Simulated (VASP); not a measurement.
# ScIr3 (Pm-3m) in VASP: notebook

The runs below take ScIr3 through single point, relaxation of the atoms, with r2SCAN.

Everything below comes from runs of VASP 6.6.1. Logs are shortened: lines on timing, memory, paths and dates and some standing lists are left out, and cuts for length are marked.

## (1) The cell of the first run

The structure is cubic, space group Pm-3m (No. 221). The conventional cell has a = 3.928 Å, b = 3.928 Å, c = 3.928 Å, α = 90.00°, β = 90.00°, γ = 90.00°. Sc (site symmetry m-3m) has 12 Ir at 2.78 Å within 3.7 Å. Ir (site symmetry 4/mmm) has 4 Sc at 2.78 Å and 8 Ir at 2.78 Å within 3.7 Å.

## (2) Single point, r2SCAN

POSCAR

```
ScIr3
1.0
    3.9276700000      0.0000000000      0.0000000000
    0.0000000000      3.9276700000      0.0000000000
    0.0000000000      0.0000000000      3.9276700000
Sc Ir
1 3
Direct
    0.0000000000      0.0000000000      0.0000000000
    0.0000000000      0.5000000000      0.5000000000
    0.5000000000      0.5000000000      0.0000000000
    0.5000000000      0.0000000000      0.5000000000
```

INCAR.step1

```
SYSTEM = ScIr3
PREC = Accurate
ENCUT = 550
ISMEAR = -1
SIGMA = 0.1
LREAL = .FALSE.
LASPH = .TRUE.
NELM = 120
NBANDS = 27
GGA = PE
ALGO = Normal
EDIFF = 1E-5
LWAVE = .TRUE.
LCHARG = .FALSE.
GGA_COMPAT = .FALSE.
```

INCAR.step2

```
SYSTEM = ScIr3
PREC = Accurate
ENCUT = 550
EDIFF = 1E-6
ISMEAR = -1
SIGMA = 0.1
LREAL = .FALSE.
LASPH = .TRUE.
NELM = 120
ALGO = Normal
ISIF = 2
LWAVE = .FALSE.
LCHARG = .FALSE.
METAGGA = R2SCAN
LMIXTAU = .TRUE.
NBANDS = 27
ISTART = 1
GGA_COMPAT = .FALSE.
```

KPOINTS

```
Automatic mesh
0
G
  5 5 5
  0 0 0
```

Potentials or basis: VASP PAW PBE potentials, release 64 (Sc_sv, Ir).

Command:

```
> cat potpaw_PBE.64/Sc_sv/POTCAR potpaw_PBE.64/Ir/POTCAR > POTCAR
> cp INCAR.step1 INCAR
> mpirun -np 1 vasp_std > vasp.out
> cp INCAR.step2 INCAR
> mpirun -np 1 vasp_std > vasp.out
```

OUTCAR:

```text
SYSTEM = ScIr3
   PREC = Accurate
   ENCUT = 550
   EDIFF = 1E-6
   ISMEAR = -1
   LREAL = .FALSE.
   LASPH = .TRUE.
   NELM = 120
   ISIF = 2
   METAGGA = R2SCAN
   ISTART = 1

 ion  position               nearest neighbor table
   1  0.000  0.000  0.000-   2 2.78   3 2.78   4 2.78   2 2.78   4 2.78   2 2.78   3 2.78   2 2.78
                             3 2.78   4 2.78   4 2.78   3 2.78
   2  0.000  0.500  0.500-   1 2.78   3 2.78   4 2.78   1 2.78   3 2.78   1 2.78   4 2.78   1 2.78
                             3 2.78   4 2.78   3 2.78   4 2.78
   3  0.500  0.500  0.000-   1 2.78   2 2.78   4 2.78   2 2.78   4 2.78   1 2.78   4 2.78   4 2.78
                             1 2.78   2 2.78   2 2.78   1 2.78
   4  0.500  0.000  0.500-   1 2.78   2 2.78   3 2.78   1 2.78   3 2.78   2 2.78   3 2.78   3 2.78
                             1 2.78   2 2.78   1 2.78   2 2.78

  LATTYP: Found a simple cubic cell.
 ALAT       =     3.9276700000

  Lattice vectors:

 A1 = (   3.9276700000,   0.0000000000,   0.0000000000)
 A2 = (   0.0000000000,   3.9276700000,   0.0000000000)
 A3 = (   0.0000000000,   0.0000000000,   3.9276700000)

Analysis of symmetry for initial positions (statically):
=====================================================================
 Subroutine PRICEL returns:
 Original cell was already a primitive cell.

 Routine SETGRP: Setting up the symmetry group for a
 simple cubic supercell.

 Subroutine GETGRP returns: Found 48 space group operations
 (whereof 48 operations were pure point group operations)
 out of a pool of 48 trial point group operations.

The static configuration has the point symmetry O_h .

Analysis of symmetry for dynamics (positions and initial velocities):
=====================================================================
 Subroutine PRICEL returns:
 Original cell was already a primitive cell.

 Routine SETGRP: Setting up the symmetry group for a
 simple cubic supercell.

 Subroutine GETGRP returns: Found 48 space group operations
 (whereof 48 operations were pure point group operations)
 out of a pool of 48 trial point group operations.

The dynamic configuration has the point symmetry O_h .

 Subroutine INISYM returns: Found 48 space group operations
 (whereof 48 operations are pure point group operations),
 and found     1 'primitive' translations

----------------------------------------------------------------------------------------

                                     Primitive cell

  volume of cell :      60.5906
[... 78 lines left out ...]
   EDIFF  = 0.1E-05   stopping-criterion for ELM
   LREAL  =      F    real-space projection
   EDIFFG = 0.1E-04   stopping-criterion for IOM
   NSW    =      0    number of steps for IOM
   IBRION =     -1    ionic relax: 0-MD 1-quasi-New 2-CG
   NFREE  =      0    steps in history (QN), initial steepest desc. (CG)
   ISIF   =      2    stress and relaxation
   ISYM   =      2    0-nonsym 1-usesym 2-fastsym
   POTIM  = 0.5000    time-step for ionic-motion
   TEBEG  =    0.0;   TEEND  =   0.0 temperature during run
   PSTRESS=    0.0 pullay stress
   NELECT =      38.0000    total number of electrons
   NUPDOWN=      -1.0000    fix difference up-down
   EMIN   =  10.00;   EMAX   =-10.00  energy-range for DOS
   EFERMI =   0.00;   METHOD = LEGACY
   ISMEAR =    -1;   SIGMA  =   0.10  broadening in eV -4-tet -1-fermi 0-gaus
   EFERMI_NEDOS =   21; number of points for ismear=-14 and -15
   IALGO  =     38    algorithm
   IMIX   =      4    mixing-type and parameters
     AMIX     =   0.40;   BMIX     =  1.00
     AMIX_MAG =   1.60;   BMIX_MAG =  1.00
  volume/ion in A,a.u.               =      15.15       102.22
  Fermi-wavevector in a.u.,A,eV,Ry     =   1.401310  2.648093 26.717367  1.963671
  Thomas-Fermi vector in A             =   2.524184
   LORBIT       =      0    0 simple, 1 ext, 2 COOP (PROOUT), +10 PAW based schemes
   METAGGA = R2SCAN    functional components
   LHFCALC =     F    Hartree Fock is set to
   AEXX    =    0.0000 exact exchange contribution
   IVDW    =     0    specifies the selected vdW correction
   LEPSILON=     F    determine dielectric tensor
   LRPA    =     F    only Hartree local field effects (RPA)
 non-spin polarized calculation
  energy-cutoff  :      550.00
  volume of cell :       60.59
 maximum number of plane-waves:      1793
 NGX is ok and might be reduce to    30
   NGX = 15   NGY = 15   NGZ = 15

 number of electron      37.9999993 magnetization

 Free energy of the ion-electron system (eV)
  ---------------------------------------------------
  ext. energy  EPLUGINS =         0.00000000
  ---------------------------------------------------
  free energy    TOTEN  =      -171.20703487 eV

  energy without entropy =     -171.05884563  energy(sigma->0) =     -171.13294025

 E-fermi :   7.9808     XC(G=0): -14.3300

 val. band max:        7.9159056861   @ k =   0.4000   0.4000   0.0000
 cond. band min:       7.9850376546   @ k =   0.4000   0.2000   0.0000
 fundamental gap:      0.0691319684
 Fermi energy:         7.9808200839

 k-point     1 :       0.0000    0.0000    0.0000
  band No.  band energies     occupation
      1     -42.3884      2.00000
      2     -20.1167      2.00000
      3     -20.1167      2.00000
      4     -20.1167      2.00000
      5      -1.3569      2.00000
      6       1.6597      2.00000
[... 289 lines left out ...]
     26      12.8880      0.00000
     27      13.2801      0.00000

------------------------ aborting loop because EDIFF is reached ----------------------------------------

  FORCE on cell =-STRESS in cart. coord.  units (eV):
  Direction    XX          YY          ZZ          XY          YZ          ZX
  --------------------------------------------------------------------------------------
  -------------------------------------------------------------------------------------
  Total        0.0820016      0.0820016      0.0820016      0.0000000     -0.0000000      0.0000000
  in kB        2.1683439      2.1683439      2.1683439      0.0000000     -0.0000000      0.0000000
  external PRESSURE =       2.1683439 kB  Pullay stress =       0.0000000 kB

 VOLUME and BASIS-vectors are now :
 -----------------------------------------------------------------------------
  energy-cutoff  :      550.00
  volume of cell :       60.59
      direct lattice vectors                 reciprocal lattice vectors
     3.927670000  0.000000000  0.000000000     0.254603875  0.000000000  0.000000000
     0.000000000  3.927670000  0.000000000     0.000000000  0.254603875  0.000000000
     0.000000000  0.000000000  3.927670000     0.000000000  0.000000000  0.254603875

 POSITION                                       TOTAL-FORCE (eV/Angst)
 -----------------------------------------------------------------------------------
      0.00000      0.00000      0.00000         0.000000      0.000000      0.000000
      0.00000      1.96383      1.96383         0.000000      0.000000      0.000000
      1.96383      1.96383      0.00000         0.000000      0.000000      0.000000
      1.96383      0.00000      1.96383         0.000000      0.000000      0.000000
 -----------------------------------------------------------------------------------
    total drift:                                0.000000      0.000000     -0.000000

  FREE ENERGIE OF THE ION-ELECTRON SYSTEM (eV)
  ---------------------------------------------------
  free  energy   TOTEN  =      -171.2070348718 eV

  energy  without entropy=     -171.0588456299  energy(sigma->0) =     -171.13294025
```

OSZICAR.step1:

```text
N       E                     dE             d eps       ncg     rms          rms(c)
DAV:   1     0.402107761906E+03    0.40211E+03   -0.17357E+04   540   0.156E+03
DAV:   2    -0.454783643506E+01   -0.40666E+03   -0.39288E+03   540   0.461E+02
DAV:   3    -0.358425895646E+02   -0.31295E+02   -0.28790E+02   789   0.126E+02
DAV:   4    -0.374495995313E+02   -0.16070E+01   -0.15808E+01   741   0.346E+01
DAV:   5    -0.374862502240E+02   -0.36651E-01   -0.36603E-01   746   0.486E+00    0.223E+01
DAV:   6    -0.356237060167E+02    0.18625E+01   -0.41381E+00   612   0.184E+01    0.768E+00
DAV:   7    -0.353392663606E+02    0.28444E+00   -0.14457E+00   861   0.147E+01    0.278E+00
DAV:   8    -0.352765330243E+02    0.62733E-01   -0.22857E-01   872   0.449E+00    0.116E+00
DAV:   9    -0.352677334860E+02    0.87995E-02   -0.94216E-03   858   0.862E-01    0.411E-01
DAV:  10    -0.352666011302E+02    0.11324E-02   -0.20533E-03   757   0.564E-01    0.367E-02
DAV:  11    -0.352666189766E+02   -0.17846E-04   -0.11536E-04   720   0.109E-01    0.181E-02
DAV:  12    -0.352666189742E+02    0.23510E-08   -0.37025E-06   351   0.197E-02
   1 F= -.35266619E+02 E0= -.35190411E+02  d E =-.152416E+00
```

Wall time 81 s (1 thread of Intel Xeon 8481C, shared host); peak memory 0.18 GiB.

What came out:

* Free energy: -171.2070 eV
* Pressure: 0.2 GPa
* Band gap on the k mesh: zero (bands 19 and 20 overlap by 2.23 eV)

Caveat: the PAW data sets were made with another functional, which shifts forces and pressure a little; spin-orbit coupling is left out, which moves the levels of the heavy elements.

## (3) Relaxation of the atoms, r2SCAN

POSCAR is that of step 2.

INCAR.step1

```
PREC = Accurate
ENCUT = 500
ISMEAR = -1
SIGMA = 0.1
LREAL = F
LASPH = T
NELM = 120
GGA = PE
ALGO = Normal
EDIFF = 1E-5
LWAVE = T
LCHARG = F
GGA_COMPAT = F
IBRION = 2
EDIFFG = -0.01
NELMIN = 4
NSW = 100
```

INCAR.step2

```
PREC = Accurate
ENCUT = 500
EDIFF = 1E-7
ISMEAR = -1
SIGMA = 0.1
LREAL = F
LASPH = T
NELM = 120
ALGO = Normal
ISIF = 2
LWAVE = F
LCHARG = F
METAGGA = R2SCAN
LMIXTAU = T
IBRION = 2
NSW = 80
EDIFFG = -0.01
ISTART = 1
GGA_COMPAT = F
NELMIN = 4
```

KPOINTS

```
Automatic mesh
0
Gamma
  5 5 5
```

Potentials or basis: VASP PAW PBE potentials, release 64 (Sc_sv, Ir).

Command:

```
> cat potpaw_PBE.64/Sc_sv/POTCAR potpaw_PBE.64/Ir/POTCAR > POTCAR
> cp INCAR.step1 INCAR
> mpirun -np 1 vasp_std > vasp.out
> cp INCAR.step2 INCAR
> mpirun -np 1 vasp_std > vasp.out
```

Run time: 82 s. Hardware: 1 thread of Intel Xeon 8481C, shared host; peak memory 0.18 GiB.

The run converged. Its results:

* Free energy: -171.2073 eV
* Pressure after relaxing: 0.1 GPa
* Band gap on the k mesh: zero (bands 19 and 20 overlap by 2.23 eV)

Final structure:
```yaml
crystal:
  lattice:
    - [3.92767, 0.00000, 0.00000]
    - [0.00000, 3.92767, 0.00000]
    - [0.00000, 0.00000, 3.92767]
  atoms:
    - { symbol: Sc, position: [0.00000, 0.00000, 0.00000] }
    - { symbol: Ir, position: [0.00000, 0.50000, 0.50000] }
    - { symbol: Ir, position: [0.50000, 0.50000, 0.00000] }
    - { symbol: Ir, position: [0.50000, 0.00000, 0.50000] }
```

Levels at points of the mesh, in eV from the Fermi level:
```
           k point  band 15  band 16  band 17  band 18  band 19  band 20  band 21  band 22  band 23
(0.00, 0.00, 0.00)     0.12     0.12     1.57     2.15     2.15     2.15     3.08     3.08     3.08
```

Caveat: the relaxation stopped at its first step, so nothing moved; the PAW data sets were made with another functional, which shifts forces and pressure a little; spin-orbit coupling is left out, which moves the levels of the heavy elements.

The gap in the log of VASP goes by the Fermi energy; the results here count the filled bands.